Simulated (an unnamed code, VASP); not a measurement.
# SnSb: VASP beside the unnamed code, part 2 of 2

Aim: how closely do two programs agree when they are given the same cell, functional and k mesh? The cell is taken from a series of runs on this material, whose earlier steps may have relaxed, scaled, displaced or heated it; both programs get it as it stands. Other levels of theory on this material are compared in a session of their own.

VASP 6.6.1 and the unnamed code.

So far: The structure; VASP: zone-centre phonons, PBEsol.

### Step 3. The unnamed code: zone-centre phonons, PBEsol

Level of this step: the unnamed code beside VASP: Kohn-Sham DFT, plane waves, PBEsol (unnamed code).

The unnamed code runs on its PAW soft_1 files.

The same cell, functional, mesh and smearing now go to the unnamed code, which takes its cutoff from its data sets.

Contents of input.yaml:

```yaml
crystal:
  lattice:
    - [0.0, 3.3859000584, 3.3859000584]
    - [3.3859000584, 0.0, 3.3859000584]
    - [3.3859000584, 3.3859000584, 0.0]
  atoms:
    - { symbol: Sn, position: [0.0, 0.0, 0.0] }
    - { symbol: Sb, position: [0.75, 0.75, 0.75] }
kpoints:
  mp_grid: { grid: [12, 12, 12] }
hamiltonian:
  xc: pbesol
  pseudopotentials: { kind: paw, paw: { folder: soft_1 }, xc_functional: pbe }
scf:
  occupations: { method: methfessel_paxton, width: 0.2 }
output:
  eigenvalues: true
phonons:
  method: dfpt
```

Command:

```console
$ dft run input.yaml --threads 4 --pin off --max-ram 10240MiB --backend cpu --events-out ev --progress --plain --runs-dir out
```

Numbers of over 12 decimals in the logs are rounded to 6 here.

Log:

```text
zone centre: on kpoints.mp_grid the ground state, and the responses unless they are solved on pairs of k-points, stand on 163 of the mesh's 1728 k-points, reduced under 8 symmetry operations, with k and −k counted as one. Each operation leaves every solved displacement unchanged or reverses it
Engine: dft, aarch64-unknown-linux-gnu
Pseudopotentials: kind: paw
Pseudopotential: Sn, paw, valence charge 14, recommended cutoff 420 eV (normal), soft_1/Sn.paw
Pseudopotential: Sb, paw, valence charge 15, recommended cutoff 420 eV (normal), soft_1/Sb.paw
Functional definition: PBEsol
  exchange = pbesol_x
  correlation = pbesol_c
Crystal: 2 atoms, lattice volume = 77.634 Å³
Basis set: ecut = 420 eV, 1471 PW (Γ), exchange–correlation on 72×72×72 points (8 copies of the dense FFT grid, shifted against one another)
Bands: 19, of which v1, the nominal top of the filled ones, is band 15 counted from 1 (14 counted from 0)
Symmetry: 24 space group operations
k-points: 163 of 1728 (irreducible under 8 space group operations, time reversal used)
Non-local potential: Sn, projectors of the file, l = 0: 2, l = 1: 2, l = 2: 2, l = 3: 1
Non-local potential: Sb, projectors of the file, l = 0: 2, l = 1: 2, l = 2: 2, l = 3: 1
PAW form: soft (Blöchl's): semilocal exchange-correlation on the pseudo side does not see the compensation charge
PAW frozen core: Sn, regenerated for the run's functional, and the local potential with it (the file was generated under x = pbe(κ = 0.804, μ = 0.219515), c = pbe(β = 0.066725))
PAW frozen core: Sb, regenerated for the run's functional, and the local potential with it (the file was generated under x = pbe(κ = 0.804, μ = 0.219515), c = pbe(β = 0.066725))
PAW one-centre angular grid: Sn, 590 points (default); XC on 64 Gauss nodes
PAW one-centre angular grid: Sb, 590 points (default); XC on 64 Gauss nodes
Initial density: superposition of atomic densities (chi_scale 0.1, normalization cell, long waves kept (reshape's long-wave potential 0.00 eV rms))
Initial wavefunctions: pseudopotential atomic-orbital guess
Functional: x = pbesol(κ = 0.804, μ = 0.123457), c = pbesol(β = 0.046)
SCF iter   1: F=—  HF=-12357.554858 eV  |F-HF|=—  |Δ(HF+E_count)|=         —  Δρ=1.54e-2  dr2=2.14e-1  ethr=3.10e-3  ⟨swp⟩=5.9  Hψ=16111  notcnv=0
preconditioner: auto → LDOS  [metal: Δε(μ)=0.006 eV  Ē_g=8.294 eV  σ=0.200 eV  W_gap=0.03  n_scr=14 (ndim 8)  ℏωp=12.6 eV  f_vac=0.056  D(μ)=2.19/eV (n_scr^D=14)  β→1.0]
SCF iter   2: F=—  HF=-12357.506745 eV  |F-HF|=—  |Δ(HF+E_count)|=   4.81e-2  S|Δr|=    0.00e0  Δρ=4.08e-3  dr2=1.66e-2  ethr=7.39e-4  ⟨swp⟩=2.3  Hψ=6861  notcnv=0  defer=2
SCF iter   3: F=—  HF=-12357.505881 eV  |F-HF|=—  |Δ(HF+E_count)|=   8.64e-4  S|Δr|=    0.00e0  Δρ=2.12e-3  dr2=2.85e-3  ethr=5.73e-5  ⟨swp⟩=2.0  Hψ=5481  notcnv=0  defer=2
SCF iter   4: F=—  HF=-12357.504804 eV  |F-HF|=—  |Δ(HF+E_count)|=   1.08e-3  S|Δr|=    0.00e0  Δρ=5.54e-4  dr2=5.16e-4  ethr=9.83e-6  ⟨swp⟩=2.0  Hψ=5478  notcnv=0  defer=2
SCF iter   5: F=—  HF=-12357.504794 eV  |F-HF|=—  |Δ(HF+E_count)|=   1.05e-5  S|Δr|=    0.00e0  Δρ=1.55e-4  dr2=3.16e-5  ethr=1.78e-6  ⟨swp⟩=2.7  Hψ=5535  notcnv=0  defer=2
SCF iter   6: F=—  HF=-12357.504801 eV  |F-HF|=—  |Δ(HF+E_count)|=   7.07e-6  S|Δr|=    0.00e0  Δρ=5.57e-5  dr2=2.72e-6  ethr=1.09e-7  ⟨swp⟩=2.0  Hψ=5488  notcnv=0  defer=2
SCF iter   7: F=—  HF=-12357.504799 eV  |F-HF|=—  |Δ(HF+E_count)|=   1.86e-6  S|Δr|=    0.00e0  Δρ=7.32e-6  dr2=4.63e-8  ethr=9.38e-9  ⟨swp⟩=2.0  Hψ=4718  notcnv=0  defer=2
SCF iter   8: F=—  HF=-12357.504799 eV  |F-HF|=—  |Δ(HF+E_count)|=   3.69e-8  S|Δr|=    0.00e0  Δρ=9.91e-7  dr2=1.15e-9  ethr=1.60e-10  ⟨swp⟩=2.6  Hψ=5115  notcnv=0  defer=2
SCF iter   9: F=—  HF=-12357.504799 eV  |F-HF|=—  |Δ(HF+E_count)|=  9.59e-10  S|Δr|=    0.00e0  Δρ=2.19e-7  dr2=8.53e-11  ethr=3.97e-12  ⟨swp⟩=2.0  Hψ=4719  notcnv=0  defer=2
SCF iter  10: F=-12357.504799 eV  HF=-12357.504799 eV  |F-HF|=3.64e-12  |Δ(HF+E_count)|=  6.73e-11  S|Δr|=    0.00e0  Δρ=5.09e-8  dr2=5.31e-12  ethr=1.00e-12  ⟨swp⟩=6.7  Hψ=13623  notcnv=0
SCF 1 converged in 10 iterations: F = -12357.504799 eV  dr2 = 5.31e-12
  greatest PAW one-centre occupation: 0.996 electrons in one spin orbital (limit 2), on the Sb atom at site 1 (counted from 0), in its partial waves of l = 2
DFPT response loops at Γ: preconditioner auto → Kerker (q_TF=auto, 2.315 Å⁻¹) (partly filled bands, converged f_vac=0.116); β = 1.00, the filter's whole step (`scf.mixing.beta` (0.50) is not read by the response loops under this deck's `scf.mixing.preconditioner`; to damp them name `kerker` or `kerker_dos`, under which they read `scf.mixing.beta`, and type it under 1.00, their step now; both keys bind the ground state too); Broyden in place of MSR1
SCF converged after 10 iterations
Stability not checked: this state was not tested for a lower state beside it, because cold or Methfessel-Paxton smearing, or corrected tetrahedra, fill the levels in a way that the test cannot read (fill_not_monotonic; see scf.lower_state_search)
Free energy (F): -12357.504799 eV
Harris-Foulkes:  -12357.504799 eV  (|F-HF|=3.64e-12)
Internal energy: -12357.501835 eV  (E = F + TS)
E sigma→0 (E₀):  -12357.504058 eV
Entropy (-TS):   -0.002964 eV (-1.482 meV/atom)
Fermi energy:    6.936993 eV
--- Per-component energies (eV) ---
  E_band       = -355.370082
  E_kinetic    = 330.332045
  E_local      = -3288.996790  (includes V_loc(G=0)·N_el)
  E_nonlocal   = 538.688354
  E_hartree    = 1457.734213
  E_xc         = -221.898290
  E_vxc        = -169.784788  (∫ρ·V_xc dr)
  E_paw        = -8763.646505  (= ΣΔE_a)
  E_vpaw       = -681.077778  (= ΣTr[D̂ρ^β])
  E_aug_tail   = 0.000431  (compensation charges beyond the density's cutoff)
  E_ewald      = -2410.331988
  E_core_change = 0.616695  (= ΣΔE_core)
  E_smearing   = -0.002964  (= −TS)
  E_closure    = 0.000000  (closes the sum)
  Σ components = -12357.504799   (vs F -12357.504799, Δ=0.00e0)
--- Band table (eV; the first three rows and the last of 163) ---
  k-point 0: bands = [... 11 lower, 3.4377, 5.5527, 5.5527, 5.5527, 8.0179, 8.0179, 8.0179, 10.9056]
  k-point 1: bands = [... 11 lower, 3.0531, 5.4635, 5.4635, 5.6862, 8.1447, 8.1447, 8.1490, 11.2136]
  k-point 2: bands = [... 11 lower, 2.2473, 5.2561, 5.2561, 5.7525, 8.4394, 8.4394, 8.6604, 11.8981]
  k-point 162: bands = [... 11 lower, -0.9224, 3.2214, 3.2889, 8.3237, 8.8681, 9.5912, 10.1167, 13.5929]
--- Phonons (Γ-DFPT): 2 representative perturbations + reference, on 163 of 1728 k-points (Σ response iterations 6) ---
  k mesh reduced under 8 symmetry operations, with k and −k counted as one. Each operation leaves every solved displacement unchanged or reverses it
  ASR residual: 5.171e-5 → 0.000e0 eV/Å²; symmetrization residual: 2.737e-5 eV/Å²
  ASR residual per site (eV/Å²): 5.00e-5 5.17e-5
  Γ frequencies (cm⁻¹): 0.00 0.00 0.00 136.69 136.69 136.69
  non-analytic LO–TO correction: not included (Born effective charges unavailable; polar crystals: no LO–TO splitting at Γ)
```

It took 25 s on 4 threads of Arm Neoverse V1, shared host; peak memory 0.95 GiB.

### Step 4. Side by side

Known differences besides the potentials themselves: the data sets hold 29 valence electrons in the unnamed code (on its PAW soft_1 files) and 19 in VASP; the cutoff is 420 eV in the unnamed code and 500 eV in VASP; the unnamed code makes its cores anew for this functional, VASP keeps those of its PBE data sets. Total energies have different zeros and are not compared.

The two programs side by side:

```csv
quantity,unnamed code,VASP,difference
optical mode 1 to 3 (cm⁻¹),136.7,137.2,-0.38 %
```

Modes are paired by rising frequency, not by their patterns, so a pair may set unlike modes beside each other; they are those without the splitting of longitudinal modes.

### Step 5. What came out

| Item | Value |
| --- | --- |
| r.m.s. difference of the optical zone-centre modes, each program's sorted by frequency (zone-centre phonons, PBEsol) | 0.52 cm⁻¹ |

What this shows: The r.m.s. difference of the optical zone-centre modes, each program's sorted by frequency is 0.52 cm⁻¹ (zone-centre phonons, PBEsol). The data sets hold unlike numbers of valence electrons (29 in the unnamed code and 19 in VASP), so part of the differences may come from the potentials. 4 further pairs of this series are not shown here. Such differences can come from data sets, numerical settings and the points named under the comparisons, not from the functional's error against experiment.

[Lines on the potential files, build, host, timing and source positions are cut from VASP's logs without a mark.]

[Logs are printed without paths, hosts, clocks, repeated set-up lines and the standing remarks that a program may print on its own settings, such as how far it seeks lower states.]

[Hosts, paths, dates, database ids (printed as entryN), source tags and the programs' standing remarks are cut or masked in the printed files.]

[VASP runs that did not converge can be left out without a line of their own.]
